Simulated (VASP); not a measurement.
# SrCa3 (Fm-3m) in VASP: a series of runs, part 2 of 2

VASP 6.6.1. Earlier steps stand in the parts before.

### 4 Single point, PBEsol

This run uses another cell than the first one, of 48.57 Å³/atom.

Contents of INCAR:

```
SYSTEM = SrCa3
PREC = Accurate
ENCUT = 520
EDIFF = 1E-6
ISMEAR = -1
SIGMA = 0.1
LREAL = .FALSE.
LASPH = .TRUE.
NELM = 100
ALGO = Normal
ISIF = 2
LWAVE = .FALSE.
LCHARG = .TRUE.
GGA = PS
LELF = .TRUE.
LVHAR = .TRUE.
NBANDS = 28
```

Contents of KPOINTS:

```
Automatic mesh
0
G
  5 5 5
  0 0 0
```

Contents of POSCAR:

```
SrCa3
1.0
    0.0000000000      4.5968068239      4.5968068239
    4.5968068239      0.0000000000      4.5968068239
    4.5968068239      4.5968068239      0.0000000000
Sr Ca
1 3
Direct
    0.0000000000      0.0000000000      0.0000000000
    0.2500000000      0.2500000000      0.2500000000
    0.7500000000      0.7500000000      0.7500000000
    0.5000000000      0.5000000000      0.5000000000
```

Potentials or basis: VASP PAW PBE potentials, release 64 (Sr_sv, Ca_sv).

Started as:

```sh
cat potpaw_PBE.64/Sr_sv/POTCAR potpaw_PBE.64/Ca_sv/POTCAR > POTCAR
mpirun -np 1 vasp_std > vasp.out
```

OUTCAR:

```text
SYSTEM = SrCa3
   PREC = Accurate
   ENCUT = 520
   EDIFF = 1E-6
   ISMEAR = -1
   LREAL = .FALSE.
   LASPH = .TRUE.
   NELM = 100
   ISIF = 2
   GGA = PS

 ion  position               nearest neighbor table
   1  0.000  0.000  0.000-   3 3.98   3 3.98   3 3.98   2 3.98   3 3.98   2 3.98   2 3.98   2 3.98

   2  0.250  0.250  0.250-   1 3.98   1 3.98   1 3.98   1 3.98
   3  0.750  0.750  0.750-   1 3.98   1 3.98   1 3.98   1 3.98
   4  0.500  0.500  0.500-

  LATTYP: Found a face centered cubic cell.
 ALAT       =     9.1936136478

  Lattice vectors:

 A1 = (   0.0000000000,   4.5968068239,   4.5968068239)
 A2 = (   4.5968068239,   0.0000000000,   4.5968068239)
 A3 = (   4.5968068239,   4.5968068239,   0.0000000000)

Analysis of symmetry for initial positions (statically):
=====================================================================
 Subroutine PRICEL returns:
 Original cell was already a primitive cell.

 Routine SETGRP: Setting up the symmetry group for a
 face centered cubic supercell.

 Subroutine GETGRP returns: Found 48 space group operations
 (whereof 48 operations were pure point group operations)
 out of a pool of 48 trial point group operations.

The static configuration has the point symmetry O_h .

Analysis of symmetry for dynamics (positions and initial velocities):
=====================================================================
 Subroutine PRICEL returns:
 Original cell was already a primitive cell.

 Routine SETGRP: Setting up the symmetry group for a
 face centered cubic supercell.

 Subroutine GETGRP returns: Found 48 space group operations
 (whereof 48 operations were pure point group operations)
 out of a pool of 48 trial point group operations.
[... 102 lines left out ...]
   NUPDOWN=      -1.0000    fix difference up-down
   EMIN   =  10.00;   EMAX   =-10.00  energy-range for DOS
   EFERMI =   0.00;   METHOD = LEGACY
   ISMEAR =    -1;   SIGMA  =   0.10  broadening in eV -4-tet -1-fermi 0-gaus
   EFERMI_NEDOS =   21; number of points for ismear=-14 and -15
   IALGO  =     38    algorithm
   IMIX   =      4    mixing-type and parameters
     AMIX     =   0.40;   BMIX     =  1.00
     AMIX_MAG =   1.60;   BMIX_MAG =  1.00
  volume/ion in A,a.u.               =      48.57       327.74
  Fermi-wavevector in a.u.,A,eV,Ry     =   0.966708  1.826813 12.714972  0.934524
  Thomas-Fermi vector in A             =   2.096532
   LORBIT       =      0    0 simple, 1 ext, 2 COOP (PROOUT), +10 PAW based schemes
   GGA     = PS    functional components
   LHFCALC =     F    Hartree Fock is set to
   AEXX    =    0.0000 exact exchange contribution
   IVDW    =     0    specifies the selected vdW correction
   LEPSILON=     F    determine dielectric tensor
   LRPA    =     F    only Hartree local field effects (RPA)
 non-spin polarized calculation
  energy-cutoff  :      520.00
  volume of cell :      194.27
 maximum number of plane-waves:      5266
   NGX = 25   NGY = 25   NGZ = 25

 number of electron      40.0000007 magnetization

 Free energy of the ion-electron system (eV)
  ---------------------------------------------------
  ext. energy  EPLUGINS =         0.00000000
  ---------------------------------------------------
  free energy    TOTEN  =        -8.12517110 eV

  energy without entropy =       -7.91887900  energy(sigma->0) =       -8.02202505

 E-fermi :   1.5200     XC(G=0):  -7.4905

 val. band max:        1.3283679109   @ k =  -0.4000   0.2000   0.0000
 cond. band min:       1.5310733660   @ k =   0.2000   0.2000   0.0000
 fundamental gap:      0.2027054551
 Fermi energy:         1.5200399195

 k-point     1 :       0.0000    0.0000    0.0000
  band No.  band energies     occupation
      1     -40.6241      2.00000
      2     -40.6221      2.00000
      3     -40.5912      2.00000
      4     -34.8167      2.00000
      5     -21.6813      2.00000
      6     -21.6813      2.00000
[... 299 lines left out ...]
     27       3.1855      0.00000
     28       3.3259      0.00000

------------------------ aborting loop because EDIFF is reached ----------------------------------------

  FORCE on cell =-STRESS in cart. coord.  units (eV):
  Direction    XX          YY          ZZ          XY          YZ          ZX
  --------------------------------------------------------------------------------------
  -------------------------------------------------------------------------------------
  Total       -1.9009525     -1.9009525     -1.9009525      0.0000000      0.0000000     -0.0000000
  in kB      -15.6777269    -15.6777269    -15.6777269      0.0000000      0.0000000     -0.0000000
  external PRESSURE =     -15.6777269 kB  Pullay stress =       0.0000000 kB

 VOLUME and BASIS-vectors are now :
 -----------------------------------------------------------------------------
  energy-cutoff  :      520.00
  volume of cell :      194.27
      direct lattice vectors                 reciprocal lattice vectors
     0.000000000  4.596806824  4.596806824    -0.108771158  0.108771158  0.108771158
     4.596806824  0.000000000  4.596806824     0.108771158 -0.108771158  0.108771158
     4.596806824  4.596806824  0.000000000     0.108771158  0.108771158 -0.108771158

 POSITION                                       TOTAL-FORCE (eV/Angst)
 -----------------------------------------------------------------------------------
      0.00000      0.00000      0.00000         0.000000     -0.000000     -0.000000
      2.29840      2.29840      2.29840        -0.000000      0.000000     -0.000000
      6.89521      6.89521      6.89521        -0.000000     -0.000000      0.000000
      4.59681      4.59681      4.59681         0.000000     -0.000000     -0.000000
 -----------------------------------------------------------------------------------
    total drift:                               -0.000000     -0.000000     -0.000000

  FREE ENERGIE OF THE ION-ELECTRON SYSTEM (eV)
  ---------------------------------------------------
  free  energy   TOTEN  =        -8.1251710954 eV

  energy  without entropy=       -7.9188790016  energy(sigma->0) =       -8.02202505
```

OSZICAR:

```text
N       E                     dE             d eps       ncg     rms          rms(c)
DAV:   1     0.365587715189E+03    0.36559E+03   -0.18944E+04   560   0.126E+03
DAV:   2     0.158237726951E+02   -0.34976E+03   -0.34584E+03   592   0.374E+02
DAV:   3    -0.595917478084E+01   -0.21783E+02   -0.21511E+02   908   0.695E+01
DAV:   4    -0.802012044055E+01   -0.20609E+01   -0.20504E+01   856   0.181E+01
DAV:   5    -0.812819017973E+01   -0.10807E+00   -0.10795E+00   836   0.354E+00    0.130E+01
DAV:   6    -0.812610183601E+01    0.20883E-02   -0.78785E-02   764   0.181E+00    0.746E+00
DAV:   7    -0.812544978302E+01    0.65205E-03   -0.54617E-02   712   0.210E+00    0.319E-01
DAV:   8    -0.812506106143E+01    0.38872E-03   -0.46197E-03   804   0.369E-01    0.114E-01
DAV:   9    -0.812514297907E+01   -0.81918E-04   -0.46876E-04   868   0.882E-02    0.524E-02
DAV:  10    -0.812516706017E+01   -0.24081E-04   -0.58933E-05   732   0.589E-02    0.158E-02
DAV:  11    -0.812517155703E+01   -0.44969E-05   -0.34138E-06   664   0.152E-02    0.545E-03
DAV:  12    -0.812517109540E+01    0.46163E-06   -0.14225E-06   520   0.808E-03
   1 F= -.81251711E+01 E0= -.80220250E+01  d E =-.206292E+00
```

stdout:

```text
POSCAR found type information on POSCAR SrCa
 POSCAR found :  2 types and       4 ions
 scaLAPACK will be used
 -----------------------------------------------------------------------------
|                                                                             |
|                                                                             |
|     You enforced a specific xc type in the INCAR file but a different       |
|     I HOPE YOU KNOW WHAT YOU ARE DOING!                                     |
|                                                                             |
 -----------------------------------------------------------------------------

 LDA part: xc-table for (Slater+PW92), standard interpolation
 POSCAR, INCAR and KPOINTS ok, starting setup
 FFT: planning ... GRIDC
 FFT: planning ... GRID_SOFT
 FFT: planning ... GRID
 WAVECAR not read
 entering main loop
```

Run time: 53 s. Hardware: 1 thread of Intel Xeon Platinum 8488C (Sapphire Rapids), shared host; peak memory 0.33 GiB.

What came out:

| Item | Value |
| --- | --- |
| Free energy | -8.1252 eV |
| Pressure | -1.6 GPa |
| Band gap on the k mesh | zero (bands 20 and 21 overlap by 0.23 eV) |

Caveat: the PAW data sets were made with another functional, which shifts forces and pressure a little.

### 5 Single point, PBEsol

This run uses another cell than the first one, of 49.80 Å³/atom.

Contents of INCAR:

```
SYSTEM = SrCa3
  PREC = Accurate
  ENCUT = 520
  EDIFF = 1E-6
  ISMEAR = -1
  SIGMA = 0.1
  LREAL = .False.
  LASPH = .True.
  NELM = 60
  ALGO = Normal
  ISIF = 2
  LWAVE = .False.
  LCHARG = .True.
  GGA = PS
  LELF = .True.
  LVHAR = .True.
  NBANDS = 28
```

Contents of KPOINTS:

```
Automatic mesh
0
Gamma
  5 5 5
  0 0 0
```

Contents of POSCAR:

```
SrCa3
1.0
    0.0000000000      4.6352756151      4.6352756151
    4.6352756151      0.0000000000      4.6352756151
    4.6352756151      4.6352756151      0.0000000000
Sr Ca
1 3
Direct
    0.0000000000      0.0000000000      0.0000000000
    0.2500000000      0.2500000000      0.2500000000
    0.7500000000      0.7500000000      0.7500000000
    0.5000000000      0.5000000000      0.5000000000
```

Started as:

```sh
cat potpaw_PBE.64/Sr_sv/POTCAR potpaw_PBE.64/Ca_sv/POTCAR > POTCAR
mpirun -np 1 vasp_std > vasp.out
```

Run time: 68 s. Hardware: 1 thread of Intel Xeon Platinum 8488C (Sapphire Rapids), shared host; peak memory 0.36 GiB.

It converged, with:

| Quantity | Value |
| --- | --- |
| Free energy | -8.0738 eV |
| Pressure | -1.8 GPa |
| Band gap on the k mesh | zero (bands 20 and 21 overlap by 0.24 eV) |

Levels at points of the mesh, in eV from the Fermi level:
| k point | band 15 | band 16 | band 17 | band 18 | band 19 | band 20 | band 21 | band 22 | band 23 | band 24 |
| --- | --- | --- | --- | --- | --- | --- | --- | --- | --- | --- |
| (0.00, 0.00, 0.00) | -18.39 | -18.39 | -3.76 | 0.13 | 0.13 | 0.24 | 0.24 | 0.24 | 0.47 | 0.47 |

Caveat: the PAW data sets were made with another functional, which shifts forces and pressure a little.

### 6 The runs side by side

```tsv
cell	gap on the mesh (eV)	pressure (GPa)
a = 6.389 Å, angles 60.0°, 4 atoms	none	-1.0
a = 6.446 Å, angles 60.0°, 4 atoms	none	-1.3
a = 6.501 Å, angles 60.0°, 4 atoms	none	-1.6
a = 6.555 Å, angles 60.0°, 4 atoms	none	-1.8
```

Alike in all rows: task single point; level PBEsol; potentials or basis VASP PAW PBE potentials, release 64 (Sr_sv, Ca_sv); no spin polarisation; k mesh 5 × 5 × 5; cutoff (eV) 520; smearing fermi-dirac 0.1 eV.

Caveats: the PAW data sets were made with another functional, which shifts forces and pressure a little.

Total energies depend on the potentials used, so only differences within one code and one set of settings carry meaning.

The gap in the log of VASP goes by the Fermi energy; the results here count the filled bands.